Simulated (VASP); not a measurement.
# Si (P6_3/mmc) in VASP: relaxation of cell and atoms with PBEsol

Aim: the relaxation of cell and atoms of Si with PBEsol.

Everything below comes from runs of VASP 6.6.1. Logs are shortened: lines on timing, memory, paths and dates and some standing lists are left out, and cuts for length are marked.

## (1) The cell of the first run

It takes space group P6_3/mmc (No. 194, hexagonal). Conventional cell: a = 3.851 Å, b = 3.851 Å, c = 6.365 Å, α = 90.00°, β = 90.00°, γ = 120.00°. Si (site symmetry 3m) has 4 Si at 2.36 to 2.38 Å within 3.1 Å.

## (2) Relaxation of cell and atoms, PBEsol

INCAR reads:

```
PREC = Accurate
ENCUT = 600
EDIFF = 1E-6
ISMEAR = -1
SIGMA = 0.02
LREAL = F
LASPH = T
NELM = 60
ALGO = Normal
ISIF = 3
LWAVE = F
LCHARG = F
GGA = PS
IBRION = 2
NSW = 80
EDIFFG = -0.005
```

KPOINTS reads:

```
Automatic mesh
0
Gamma
  12 12 4
```

POSCAR reads:

```
Si
1.0
    3.8512716602      0.0000000000      0.0000000000
   -1.9256358301      3.3352990946      0.0000000000
    0.0000000000      0.0000000000      6.3647391826
Si
4
Direct
    0.3333333333      0.6666666667      0.0629339179
    0.6666666667      0.3333333333      0.5629339179
    0.3333333333      0.6666666667      0.4370660821
    0.6666666667      0.3333333333      0.9370660821
```

Potentials or basis: VASP PAW PBE potentials, release 64 (Si).

Started as:

```
> cat potpaw_PBE.64/Si/POTCAR > POTCAR
> mpirun -np 1 vasp_std > vasp.out
```

OUTCAR:

```text
PREC = Accurate
   ENCUT = 600
   EDIFF = 1E-6
   ISMEAR = -1
   LREAL = F
   LASPH = T
   NELM = 60
   ISIF = 3
   GGA = PS
   IBRION = 2
   NSW = 80
   EDIFFG = -0.005

 ion  position               nearest neighbor table
   1  0.333  0.667  0.063-   4 2.36   4 2.36   4 2.36   3 2.38
   2  0.667  0.333  0.563-   3 2.36   3 2.36   3 2.36   4 2.38
   3  0.333  0.667  0.437-   2 2.36   2 2.36   2 2.36   1 2.38
   4  0.667  0.333  0.937-   1 2.36   1 2.36   1 2.36   2 2.38

  LATTYP: Found a hexagonal cell.
 ALAT       =     3.8512716602
 C/A-ratio  =     1.6526331415

  Lattice vectors:

 A1 = (   3.8512716602,   0.0000000000,   0.0000000000)
 A2 = (  -1.9256358301,   3.3352990946,   0.0000000000)
 A3 = (   0.0000000000,   0.0000000000,   6.3647391826)

Analysis of symmetry for initial positions (statically):
=====================================================================
 Subroutine PRICEL returns:
 Original cell was already a primitive cell.

 Routine SETGRP: Setting up the symmetry group for a
 hexagonal supercell.

 Subroutine GETGRP returns: Found 24 space group operations
 (whereof 12 operations were pure point group operations)
 out of a pool of 24 trial point group operations.

The static configuration has the point symmetry D_3d.
 The point group associated with its full space group is D_6h.

Analysis of symmetry for dynamics (positions and initial velocities):
=====================================================================
 Subroutine PRICEL returns:
 Original cell was already a primitive cell.

 Routine SETGRP: Setting up the symmetry group for a
 hexagonal supercell.

 Subroutine GETGRP returns: Found 24 space group operations
 (whereof 12 operations were pure point group operations)
 out of a pool of 24 trial point group operations.

The dynamic configuration has the point symmetry D_3d.
 The point group associated with its full space group is D_6h.

 Subroutine INISYM returns: Found 24 space group operations
 (whereof 12 operations are pure point group operations),
 and found     1 'primitive' translations

----------------------------------------------------------------------------------------

                                     Primitive cell

  volume of cell :      81.7560

  direct lattice vectors                    reciprocal lattice vectors
     3.851271660  0.000000000  0.000000000     0.259654496  0.149911593  0.000000000
    -1.925635830  3.335299095  0.000000000     0.000000000  0.299823186  0.000000000
     0.000000000  0.000000000  6.364739183     0.000000000  0.000000000  0.157115629

  length of vectors
     3.851271660  3.851271660  6.364739183     0.299823186  0.299823186  0.157115629

  position of ions in fractional coordinates (direct lattice)
     0.333333333  0.666666667  0.062933918
     0.666666667  0.333333333  0.562933918
     0.333333333  0.666666667  0.437066082
     0.666666667  0.333333333  0.937066082

  ion indices of the primitive-cell ions
   primitive index   ion index
                 1           1
                 2           2
                 3           3
                 4           4

----------------------------------------------------------------------------------------

 KPOINTS: Automatic mesh

Automatic generation of k-mesh.
 Grid dimensions read from file:
 generate k-points for:   12   12    4

 Generating k-lattice:

  Cartesian coordinates                     Fractional coordinates (reciprocal lattice)
     0.021637875  0.012492633  0.000000000     0.083333333 -0.000000000  0.000000000
     0.000000000  0.024985265  0.000000000     0.000000000  0.083333333  0.000000000
     0.000000000  0.000000000  0.039278907     0.000000000  0.000000000  0.250000000

  Length of vectors
     0.024985265  0.024985265  0.039278907

  Shift w.r.t. Gamma in fractional coordinates (k-lattice)
     0.000000000  0.000000000  0.000000000

 Subroutine IBZKPT returns following result:
 ===========================================

 Found     57 irreducible k-points:

 Following reciprocal coordinates:
            Coordinates               Weight
  0.000000  0.000000  0.000000      1.000000
  0.083333  0.000000  0.000000      6.000000
  0.166667  0.000000  0.000000      6.000000
  0.250000  0.000000  0.000000      6.000000
  0.333333  0.000000  0.000000      6.000000
  0.416667 -0.000000  0.000000      6.000000
[... 16 lines left out ...]
  0.250000  0.000000  0.250000     12.000000
  0.333333  0.000000  0.250000     12.000000
 [... further k-points ...]
   k-points           NKPTS =     57   k-points in BZ     NKDIM =     57   number of bands    NBANDS=     12
   number of dos      NEDOS =    301   number of ions     NIONS =      4
   total plane-waves  NPLWV =  55296
   dimension x,y,z NGX =    32 NGY =   32 NGZ =   54
   dimension x,y,z NGXF=    64 NGYF=   64 NGZF=  108
   ions per type =               4
   NGX,Y,Z   is equivalent  to a cutoff of  13.81, 13.81, 14.10 a.u.
   NGXF,Y,Z  is equivalent  to a cutoff of  27.63, 27.63, 28.21 a.u.
 SYSTEM =  unknown system
   PREC   = accura    normal or accurate (medium, high low for compatibility)
   ISTART =      0    job   : 0-new  1-cont  2-samecut
   ICHARG =      2    charge: 1-file 2-atom 10-const
   ISPIN  =      1    spin polarized calculation?
   LNONCOLLINEAR =      F non collinear calculations
   LSORBIT =      F    spin-orbit coupling
   LASPH  =      T    aspherical Exc in radial PAW
   ENCUT  =  600.0 eV  44.10 Ry    6.64 a.u.   7.69  7.69 12.71*2*pi/ulx,y,z
   NELM   =     60;   NELMIN=  2; NELMDL= -5     # of ELM steps
   EDIFF  = 0.1E-05   stopping-criterion for ELM
   LREAL  =      F    real-space projection
   EDIFFG = -.5E-02   stopping-criterion for IOM
   NSW    =     80    number of steps for IOM
   IBRION =      2    ionic relax: 0-MD 1-quasi-New 2-CG
   NFREE  =      1    steps in history (QN), initial steepest desc. (CG)
   ISIF   =      3    stress and relaxation
   ISYM   =      2    0-nonsym 1-usesym 2-fastsym
   POTIM  = 0.5000    time-step for ionic-motion
   TEBEG  =    0.0;   TEEND  =   0.0 temperature during run
   PSTRESS=    0.0 pullay stress
   NELECT =      16.0000    total number of electrons
   NUPDOWN=      -1.0000    fix difference up-down
   EMIN   =  10.00;   EMAX   =-10.00  energy-range for DOS
   EFERMI =   0.00;   METHOD = LEGACY
   ISMEAR =    -1;   SIGMA  =   0.02  broadening in eV -4-tet -1-fermi 0-gaus
   EFERMI_NEDOS =   21; number of points for ismear=-14 and -15
   IALGO  =     38    algorithm
   IMIX   =      4    mixing-type and parameters
     AMIX     =   0.40;   BMIX     =  1.00
     AMIX_MAG =   1.60;   BMIX_MAG =  1.00
  volume/ion in A,a.u.               =      20.44       137.93
  Fermi-wavevector in a.u.,A,eV,Ry     =   0.950477  1.796141 12.291594  0.903407
  Thomas-Fermi vector in A             =   2.078857
   LORBIT       =      0    0 simple, 1 ext, 2 COOP (PROOUT), +10 PAW based schemes
   GGA     = PS    functional components
   LHFCALC =     F    Hartree Fock is set to
   AEXX    =    0.0000 exact exchange contribution
   IVDW    =     0    specifies the selected vdW correction
   LEPSILON=     F    determine dielectric tensor
   LRPA    =     F    only Hartree local field effects (RPA)
 conjugate gradient relaxation of ions
 non-spin polarized calculation
  energy-cutoff  :      600.00
  volume of cell :       81.76
 maximum number of plane-waves:      2762
 NGX is ok and might be reduce to    32
   NGX = 15   NGY = 15   NGZ = 25

--------------------------------------- Ionic step        1  -------------------------------------------

 number of electron      16.0000000 magnetization

 Free energy of the ion-electron system (eV)
  ---------------------------------------------------
  ext. energy  EPLUGINS =         0.00000000
  ---------------------------------------------------
  free energy    TOTEN  =       -22.94161970 eV

  energy without entropy =      -22.94161888  energy(sigma->0) =      -22.94161929

------------------------ aborting loop because EDIFF is reached ----------------------------------------

  FORCE on cell =-STRESS in cart. coord.  units (eV):
  Direction    XX          YY          ZZ          XY          YZ          ZX
  --------------------------------------------------------------------------------------
  -------------------------------------------------------------------------------------
  Total       -0.8703640     -0.8703640     -0.8704799      0.0000000      0.0000000      0.0000000
  in kB      -17.0565803    -17.0565803    -17.0588507      0.0000000      0.0000000      0.0000000
  external PRESSURE =     -17.0573371 kB  Pullay stress =       0.0000000 kB

 VOLUME and BASIS-vectors are now :
 -----------------------------------------------------------------------------
  energy-cutoff  :      600.00
  volume of cell :       81.76
      direct lattice vectors                 reciprocal lattice vectors
     3.851271660  0.000000000  0.000000000     0.259654496  0.149911593  0.000000000
    -1.925635830  3.335299095  0.000000000     0.000000000  0.299823186  0.000000000
     0.000000000  0.000000000  6.364739183     0.000000000  0.000000000  0.157115629
[... 191 lines left out ...]
 POSITION                                       TOTAL-FORCE (eV/Angst)
 -----------------------------------------------------------------------------------
     -0.00000      2.20966      0.39841         0.000000     -0.000000     -0.001736
      1.91362      1.10483      3.56131        -0.000000      0.000000     -0.001736
     -0.00000      2.20966      2.76448         0.000000     -0.000000      0.001736
      1.91362      1.10483      5.92738        -0.000000      0.000000      0.001736
 -----------------------------------------------------------------------------------
    total drift:                               -0.000000      0.000000     -0.000000

  FREE ENERGIE OF THE ION-ELECTRON SYSTEM (eV)
  ---------------------------------------------------
  free  energy   TOTEN  =       -22.9499820639 eV

  energy  without entropy=      -22.9499800866  energy(sigma->0) =      -22.94998108

--------------------------------------- Ionic step        7  -------------------------------------------

 number of electron      16.0000000 magnetization

 Free energy of the ion-electron system (eV)
  ---------------------------------------------------
  ext. energy  EPLUGINS =         0.00000000
  ---------------------------------------------------
  free energy    TOTEN  =       -22.94998606 eV

  energy without entropy =      -22.94998409  energy(sigma->0) =      -22.94998507

 E-fermi :   6.1736     XC(G=0):  -9.5424

 val. band max:        6.0322703715   @ k =   0.0000   0.0000   0.0000
 cond. band min:       6.3235376950   @ k =   0.5000   0.0000   0.0000
 fundamental gap:      0.2912673235
 Fermi energy:         6.1736146625

 k-point     1 :       0.0000    0.0000    0.0000
  band No.  band energies     occupation
      1      -6.2206      2.00000
      2      -3.9123      2.00000
      3      -1.2508      2.00000
      4       4.4985      2.00000
      5       4.4985      2.00000
      6       5.6750      2.00000
      7       6.0323      1.99830
      8       6.0323      1.99830
      9       6.9965      0.00000
     10       7.9775      0.00000
     11       7.9775      0.00000
     12       8.3244      0.00000

 k-point     2 :       0.0833    0.0000    0.0000
  band No.  band energies     occupation
      1      -6.1392      2.00000
      2      -3.8293      2.00000
      3      -1.2051      2.00000
      4       3.7950      2.00000
      5       4.3252      2.00000
      6       5.4066      2.00000
      7       5.5526      2.00000
      8       5.8777      2.00000
      9       7.4314      0.00000
     10       8.1404      0.00000
     11       8.2357      0.00000
     12       8.4019      0.00000
[... 316 lines left out ...]
 k-point    24 :       0.3333    0.0000    0.2500
  band No.  band energies     occupation
      1      -4.7749      2.00000
      2      -3.3215      2.00000
      3      -0.7426      2.00000
      4       1.0182      2.00000
      5       1.6780      2.00000
      6       3.3842      2.00000
      7       4.2466      2.00000
      8       4.4853      2.00000
      9       6.6078      0.00000
     10       7.6851      0.00000
     11       8.2168      0.00000
     12       9.8907      0.00000

 [... further k-points ...]
[... 5 lines left out ...]
  --------------------------------------------------------------------------------------
  -------------------------------------------------------------------------------------
  Total        0.0022832      0.0022832      0.0007322      0.0000000      0.0000000      0.0000000
  in kB        0.0456037      0.0456037      0.0146257      0.0000000      0.0000000      0.0000000
  external PRESSURE =       0.0352777 kB  Pullay stress =       0.0000000 kB

 VOLUME and BASIS-vectors are now :
 -----------------------------------------------------------------------------
  energy-cutoff  :      600.00
  volume of cell :       80.21
      direct lattice vectors                 reciprocal lattice vectors
     3.826502812 -0.000000000 -0.000000000     0.261335232  0.150881967 -0.000000000
    -1.913251406  3.313848643  0.000000000    -0.000000000  0.301763933 -0.000000000
     0.000000000  0.000000000  6.325831618     0.000000000  0.000000000  0.158081982

 POSITION                                       TOTAL-FORCE (eV/Angst)
 -----------------------------------------------------------------------------------
     -0.00000      2.20923      0.39842        -0.000000      0.000000      0.000630
      1.91325      1.10462      3.56133         0.000000      0.000000      0.000630
     -0.00000      2.20923      2.76450        -0.000000     -0.000000     -0.000630
      1.91325      1.10462      5.92741         0.000000     -0.000000     -0.000630
 -----------------------------------------------------------------------------------
    total drift:                               -0.000000      0.000000     -0.000000

  FREE ENERGIE OF THE ION-ELECTRON SYSTEM (eV)
  ---------------------------------------------------
  free  energy   TOTEN  =       -22.9499860620 eV

  energy  without entropy=      -22.9499840857  energy(sigma->0) =      -22.94998507

 reached required accuracy - stopping structural energy minimisation
```

It took 3.1 min on 1 thread of Intel Xeon Platinum 8259CL at 2.50GHz (Skylake/Cascade Lake), shared host; peak memory 0.24 GiB.

What came out:

```yaml
Free_energy: -22.9500 eV
Relaxed_volume: 20.05 Å³/atom
Relaxed_cell: a = 3.827 Å, b = 3.827 Å, c = 6.326 Å, α = 90.00°, β = 90.00°, γ = 120.00°
Space_group_after_relaxing_to_0.05_Å: P6_3/mmc (No. 194)
Energy_gained_by_relaxing: 2.1 meV/atom
Ionic_steps: 7
Pressure_after_relaxing: 0.0 GPa
Band_gap_on_the_k_mesh: 0.29 eV, indirect (least direct gap 0.96 eV)
```

Step by step:
```tsv
step	energy change (eV)	largest force (eV/Å)	pressure (GPa)	volume (Å³)
1	0.0000	0.0024	-1.71	81.76
2	-0.0046	0.0136	1.22	79.21
3	-0.0084	0.0070	0.00	80.22
4	-0.0084	0.0068	-0.03	80.25
5	-0.0084	0.0000	-0.03	80.25
6	-0.0084	0.0017	-0.03	80.25
7	-0.0084	0.0006	0.00	80.21
```

Final structure:
```yaml
crystal:
  lattice:
    - [3.82650, 0.00000, 0.00000]
    - [-1.91325, 3.31385, 0.00000]
    - [0.00000, 0.00000, 6.32583]
  atoms:
    - { symbol: Si, position: [0.33333, 0.66667, 0.06298] }
    - { symbol: Si, position: [0.66667, 0.33333, 0.56298] }
    - { symbol: Si, position: [0.33333, 0.66667, 0.43702] }
    - { symbol: Si, position: [0.66667, 0.33333, 0.93702] }
```

Caveat: the PAW data sets were made with another functional, which shifts forces and pressure a little. A k mesh can miss the band edges.
